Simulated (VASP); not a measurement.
# FeCO3 (R-3c) in VASP: a series of runs, part 2 of 2

VASP 6.6.1. Earlier steps stand in the parts before.

## Step 3: Single point, r2SCAN

POSCAR

```
FeCO3
1.0
    2.2308814800      1.2879971300      4.4331302700
   -2.2308814800      1.2879971300      4.4331302700
    0.0000000000     -2.5760041300      4.4331302700
Fe C O
2 2 6
Direct
    0.0000000000      0.0000000000      0.0000000000
    0.5000000000      0.5000000000      0.5000000000
    0.2500000000      0.2500000000      0.2500000000
    0.7500000000      0.7500000000      0.7500000000
    0.5279000000      0.9721000000      0.2500000000
    0.2500000000      0.5279000000      0.9721000000
    0.9721000000      0.2500000000      0.5279000000
    0.4721000000      0.0279000000      0.7500000000
    0.7500000000      0.4721000000      0.0279000000
    0.0279000000      0.7500000000      0.4721000000
```

INCAR.step1

```
SYSTEM = FeCO3
PREC = Accurate
ENCUT = 520
ISMEAR = -1
SIGMA = 0.1
LREAL = .False.
LASPH = .True.
NELM = 100
ISYM = 0
NBANDS = 41
GGA = PE
ALGO = Normal
EDIFF = 1E-4
LWAVE = .True.
LCHARG = .False.
```

INCAR.step2

```
SYSTEM = FeCO3
PREC = Accurate
ENCUT = 520
EDIFF = 1E-6
ISMEAR = -1
SIGMA = 0.1
LREAL = .False.
LASPH = .True.
NELM = 100
ALGO = Normal
ISIF = 2
LWAVE = .False.
LCHARG = .False.
METAGGA = R2SCAN
LMIXTAU = .True.
ISYM = 0
NBANDS = 41
ISTART = 1
```

KPOINTS

```
regular mesh
0
Gamma
  5 5 5
  0 0 0
```

Potentials or basis: VASP PAW PBE potentials, release 64 (Fe, C, O).

On the command line:

```console
> cat potpaw_PBE.64/Fe/POTCAR potpaw_PBE.64/C/POTCAR potpaw_PBE.64/O/POTCAR > POTCAR
> cp INCAR.step1 INCAR
> mpirun -np 1 vasp_std > vasp.out
> cp INCAR.step2 INCAR
> mpirun -np 1 vasp_std > vasp.out
```

OUTCAR:

```text
SYSTEM = FeCO3
   PREC = Accurate
   ENCUT = 520
   EDIFF = 1E-6
   ISMEAR = -1
   LREAL = .False.
   LASPH = .True.
   NELM = 100
   ISIF = 2
   METAGGA = R2SCAN
   ISYM = 0
   ISTART = 1

 ion  position               nearest neighbor table
   1  0.000  0.000  0.000-   5 1.97   8 1.97   6 1.97   9 1.97   7 1.97  10 1.97
   2  0.500  0.500  0.500-   5 1.97   8 1.97   7 1.97  10 1.97   9 1.97   6 1.97
   3  0.250  0.250  0.250-   5 1.24   6 1.24   7 1.24
   4  0.750  0.750  0.750-   8 1.24   9 1.24  10 1.24
   5  0.528  0.972  0.250-   3 1.24   2 1.97   1 1.97
   6  0.250  0.528  0.972-   3 1.24   1 1.97   2 1.97
   7  0.972  0.250  0.528-   3 1.24   2 1.97   1 1.97
   8  0.472  0.028  0.750-   4 1.24   2 1.97   1 1.97
   9  0.750  0.472  0.028-   4 1.24   1 1.97   2 1.97
  10  0.028  0.750  0.472-   4 1.24   2 1.97   1 1.97

IMPORTANT INFORMATION: All symmetrisations will be switched off!
NOSYMM: (Re-)initialisation of all symmetry stuff for point group C_1.

----------------------------------------------------------------------------------------
[... 161 lines left out ...]
 fundamental gap:      1.8040755173
 Fermi energy:         7.2945587434

 k-point     1 :       0.0000    0.0000    0.0000
  band No.  band energies     occupation
      1     -21.3115      2.00000
      2     -20.2987      2.00000
      3     -17.3194      2.00000
      4     -17.3194      2.00000
      5     -16.8743      2.00000
      6     -16.8743      2.00000
[... 1045 lines left out ...]
     40      17.5634      0.00000
     41      18.6745      0.00000

 [... further k-points ...]
[... 5 lines left out ...]
  --------------------------------------------------------------------------------------
  -------------------------------------------------------------------------------------
  Total       17.4971319     17.4970043      6.7590880      0.0000002      0.0000603     -0.0000007
  in kB      366.7948266    366.7921507    141.6917085      0.0000043      0.0012644     -0.0000154
  external PRESSURE =     291.7595619 kB  Pullay stress =       0.0000000 kB

 VOLUME and BASIS-vectors are now :
 -----------------------------------------------------------------------------
  energy-cutoff  :      520.00
  volume of cell :       76.43
      direct lattice vectors                 reciprocal lattice vectors
     2.230881480  1.287997130  4.433130270     0.224126653  0.129399544  0.075191510
    -2.230881480  1.287997130  4.433130270    -0.224126653  0.129399544  0.075191510
     0.000000000 -2.576004130  4.433130270     0.000000000 -0.258799087  0.075191222

 POSITION                                       TOTAL-FORCE (eV/Angst)
 -----------------------------------------------------------------------------------
      0.00000      0.00000      0.00000         0.000000     -0.000000      0.000200
      0.00000     -0.00000      6.64970         0.000000     -0.000000     -0.000200
      0.00000     -0.00000      3.32485        -0.000016     -0.000000      0.000007
      0.00000     -0.00001      9.97454         0.000015     -0.000000     -0.000007
     -0.99096      1.28799      7.75798         3.594921      0.000040      0.000022
     -0.61996     -1.50220      7.75798        -1.797485      3.113261      0.000020
      1.61092      0.21419      7.75798        -1.797418     -3.113299      0.000025
      0.99096     -1.28800      5.54141        -3.595069     -0.000040     -0.000023
      0.61996      1.50219      5.54141         1.797559     -3.113389     -0.000020
     -1.61092     -0.21420      5.54141         1.797491      3.113428     -0.000025
 -----------------------------------------------------------------------------------
    total drift:                               -0.000002     -0.000001      0.000000

  FREE ENERGIE OF THE ION-ELECTRON SYSTEM (eV)
  ---------------------------------------------------
  free  energy   TOTEN  =       -95.6877188331 eV

  energy  without entropy=      -95.6874798274  energy(sigma->0) =      -95.68759933
```

OUTCAR.step1:

```text
SYSTEM = FeCO3
   PREC = Accurate
   ENCUT = 520
   ISMEAR = -1
   LREAL = .False.
   LASPH = .True.
[... 1271 lines left out ...]
      0.99096     -1.28800      5.54141        -4.131126      0.000674      0.000302
      0.61996      1.50219      5.54141         2.064957     -3.577966      0.000249
     -1.61092     -0.21420      5.54141         2.066162      3.577290      0.000265
 -----------------------------------------------------------------------------------
    total drift:                                0.000011     -0.000007      0.000008

  FREE ENERGIE OF THE ION-ELECTRON SYSTEM (eV)
  ---------------------------------------------------
  free  energy   TOTEN  =       -73.8843520094 eV

  energy  without entropy=      -73.8734621911  energy(sigma->0) =      -73.87890710
```

Run time: 19 min. Hardware: 1 thread of AMD EPYC 9R45 (Zen 5), shared host; peak memory 0.32 GiB.

Results:

- Free energy: -95.6877 eV
- Pressure: 29.2 GPa
- Largest force: 3.595 eV/Å
- Band gap on the k mesh: 1.80 eV, indirect (least direct gap 1.86 eV)

Forces on the atoms (eV/Å):
```
Fe   0.000  0.000  0.000
Fe   0.000  0.000  0.000
C    0.000  0.000  0.000
C    0.000  0.000  0.000
O    3.595  0.000  0.000
O   -1.797  3.113  0.000
O   -1.797 -3.113  0.000
O   -3.595  0.000  0.000
O    1.798 -3.113  0.000
O    1.797  3.113  0.000
```

Stress tensor (GPa, compression positive):
```
36.68  0.00  0.00
 0.00 36.68  0.00
 0.00  0.00 14.17
```

Levels at points of the mesh, in eV from the valence-band top:
| k point | band 27 | band 28 | band 29 | band 30 | band 31 | band 32 | band 33 | band 34 |
| --- | --- | --- | --- | --- | --- | --- | --- | --- |
| (0.00, 0.00, 0.00) | -0.49 | -0.39 | -0.39 | -0.25 | 2.15 | 2.15 | 2.96 | 2.96 |

Caveat: the PAW data sets were made with another functional, which shifts forces and pressure a little. Spin polarisation is off, so any magnetic state and its effect on volume and gap are missing.

## Step 4: Single point, r2SCAN+D3(BJ)

POSCAR is that of step 3.

INCAR.step1

```
SYSTEM = FeCO3
PREC = Accurate
ENCUT = 520
ISMEAR = -1
SIGMA = 0.1
LREAL = .FALSE.
LASPH = .TRUE.
NELM = 100
NBANDS = 41
GGA = PE
ALGO = Normal
EDIFF = 1E-4
LWAVE = .TRUE.
LCHARG = .FALSE.
```

INCAR.step2

```
SYSTEM = FeCO3
PREC = Accurate
ENCUT = 520
EDIFF = 1E-7
ISMEAR = -1
SIGMA = 0.1
LREAL = .FALSE.
LASPH = .TRUE.
NELM = 100
ALGO = Normal
ISIF = 2
LWAVE = .FALSE.
LCHARG = .TRUE.
METAGGA = R2SCAN
LMIXTAU = .TRUE.
IVDW = 12
VDW_S6 = 1.0
VDW_S8 = 0.78981345
VDW_A1 = 0.49484001
VDW_A2 = 5.73083694
LELF = .TRUE.
LVHAR = .TRUE.
NBANDS = 41
ISTART = 1
```

KPOINTS

```
Automatic mesh
0
G
  5 5 5
  0 0 0
```

On the command line:

```console
> cat potpaw_PBE.64/Fe/POTCAR potpaw_PBE.64/C/POTCAR potpaw_PBE.64/O/POTCAR > POTCAR
> cp INCAR.step1 INCAR
> mpirun -np 1 vasp_std > vasp.out
> cp INCAR.step2 INCAR
> mpirun -np 1 vasp_std > vasp.out
```

It took 6.2 min on 1 thread of AMD EPYC 9R45 (Zen 5), shared host; peak memory 0.23 GiB.

It converged, with:

| Quantity | Value |
| --- | --- |
| Free energy | -96.4561 eV |
| Pressure | 28.0 GPa |
| Largest force | 3.595 eV/Å |
| Band gap on the k mesh | 1.80 eV, indirect (least direct gap 1.86 eV) |
| Dispersion energy per atom | -0.077 eV |

Forces in eV/Å, atoms in the order of the input:
```
Fe   0.000  0.000  0.000
Fe   0.000  0.000  0.000
C    0.000  0.000  0.000
C    0.000  0.000  0.000
O    3.595  0.000  0.000
O   -1.798  3.114  0.000
O   -1.798 -3.114  0.000
O   -3.595  0.000  0.000
O    1.798 -3.114  0.000
O    1.798  3.114  0.000
```

Stress tensor (GPa, compression positive):
```
35.57  0.00  0.00
 0.00 35.57  0.00
 0.00  0.00 12.83
```

Levels at points of the mesh, in eV from the valence-band top:
```
           k point  band 27  band 28  band 29  band 30  band 31  band 32  band 33  band 34
(0.00, 0.00, 0.00)    -0.49    -0.39    -0.39    -0.25     2.15     2.15     2.96     2.96
```

Caveat: the PAW data sets were made with another functional, which shifts forces and pressure a little. Spin polarisation is off, so any magnetic state and its effect on volume and gap are missing.

## Step 5: Single point, r2SCAN

POSCAR is that of step 4.

INCAR.step1

```
SYSTEM = FeCO3
PREC = Accurate ; ENCUT = 520
ISMEAR = -1 ; SIGMA = 0.1
LREAL = .False. ; LASPH = .True.
NELM = 100 ; NBANDS = 41
GGA = PE ; ALGO = Normal
EDIFF = 1E-4 ; LWAVE = .True.
LCHARG = .False.
```

INCAR.step2

```
SYSTEM = FeCO3
PREC = Accurate ; ENCUT = 520
EDIFF = 1E-7 ; ISMEAR = -1
SIGMA = 0.1 ; LREAL = .False.
LASPH = .True. ; NELM = 100
ALGO = Normal ; ISIF = 2
LWAVE = .False. ; LCHARG = .False.
METAGGA = R2SCAN ; LMIXTAU = .True.
NBANDS = 41 ; ISTART = 1
```

KPOINTS

```
regular mesh
0
Gamma
  5 5 5
  0 0 0
```

On the command line:

```console
> cat potpaw_PBE.64/Fe/POTCAR potpaw_PBE.64/C/POTCAR potpaw_PBE.64/O/POTCAR > POTCAR
> cp INCAR.step1 INCAR
> mpirun -np 1 vasp_std > vasp.out
> cp INCAR.step2 INCAR
> mpirun -np 1 vasp_std > vasp.out
```

Run time: 6.7 min. Hardware: 1 thread of AMD EPYC 9R45 (Zen 5), shared host; peak memory 0.24 GiB.

It converged, with:

| Quantity | Value |
| --- | --- |
| Free energy | -95.6877 eV |
| Pressure | 29.2 GPa |
| Largest force | 3.595 eV/Å |
| Band gap on the k mesh | 1.80 eV, indirect (least direct gap 1.86 eV) |

Forces on the atoms (eV/Å):
```
Fe   0.000  0.000  0.000
Fe   0.000  0.000  0.000
C    0.000  0.000  0.000
C    0.000  0.000  0.000
O    3.595  0.000  0.000
O   -1.798  3.114  0.000
O   -1.798 -3.114  0.000
O   -3.595  0.000  0.000
O    1.798 -3.114  0.000
O    1.798  3.114  0.000
```

Stress tensor (GPa, compression positive):
```
36.68  0.00  0.00
 0.00 36.68  0.00
 0.00  0.00 14.16
```

Levels at points of the mesh, in eV from the valence-band top:
```tsv
k point	band 27	band 28	band 29	band 30	band 31	band 32	band 33	band 34
(0.00, 0.00, 0.00)	-0.49	-0.39	-0.39	-0.25	2.15	2.15	2.96	2.96
```

Caveat: the PAW data sets were made with another functional, which shifts forces and pressure a little. A k mesh can miss the band edges.
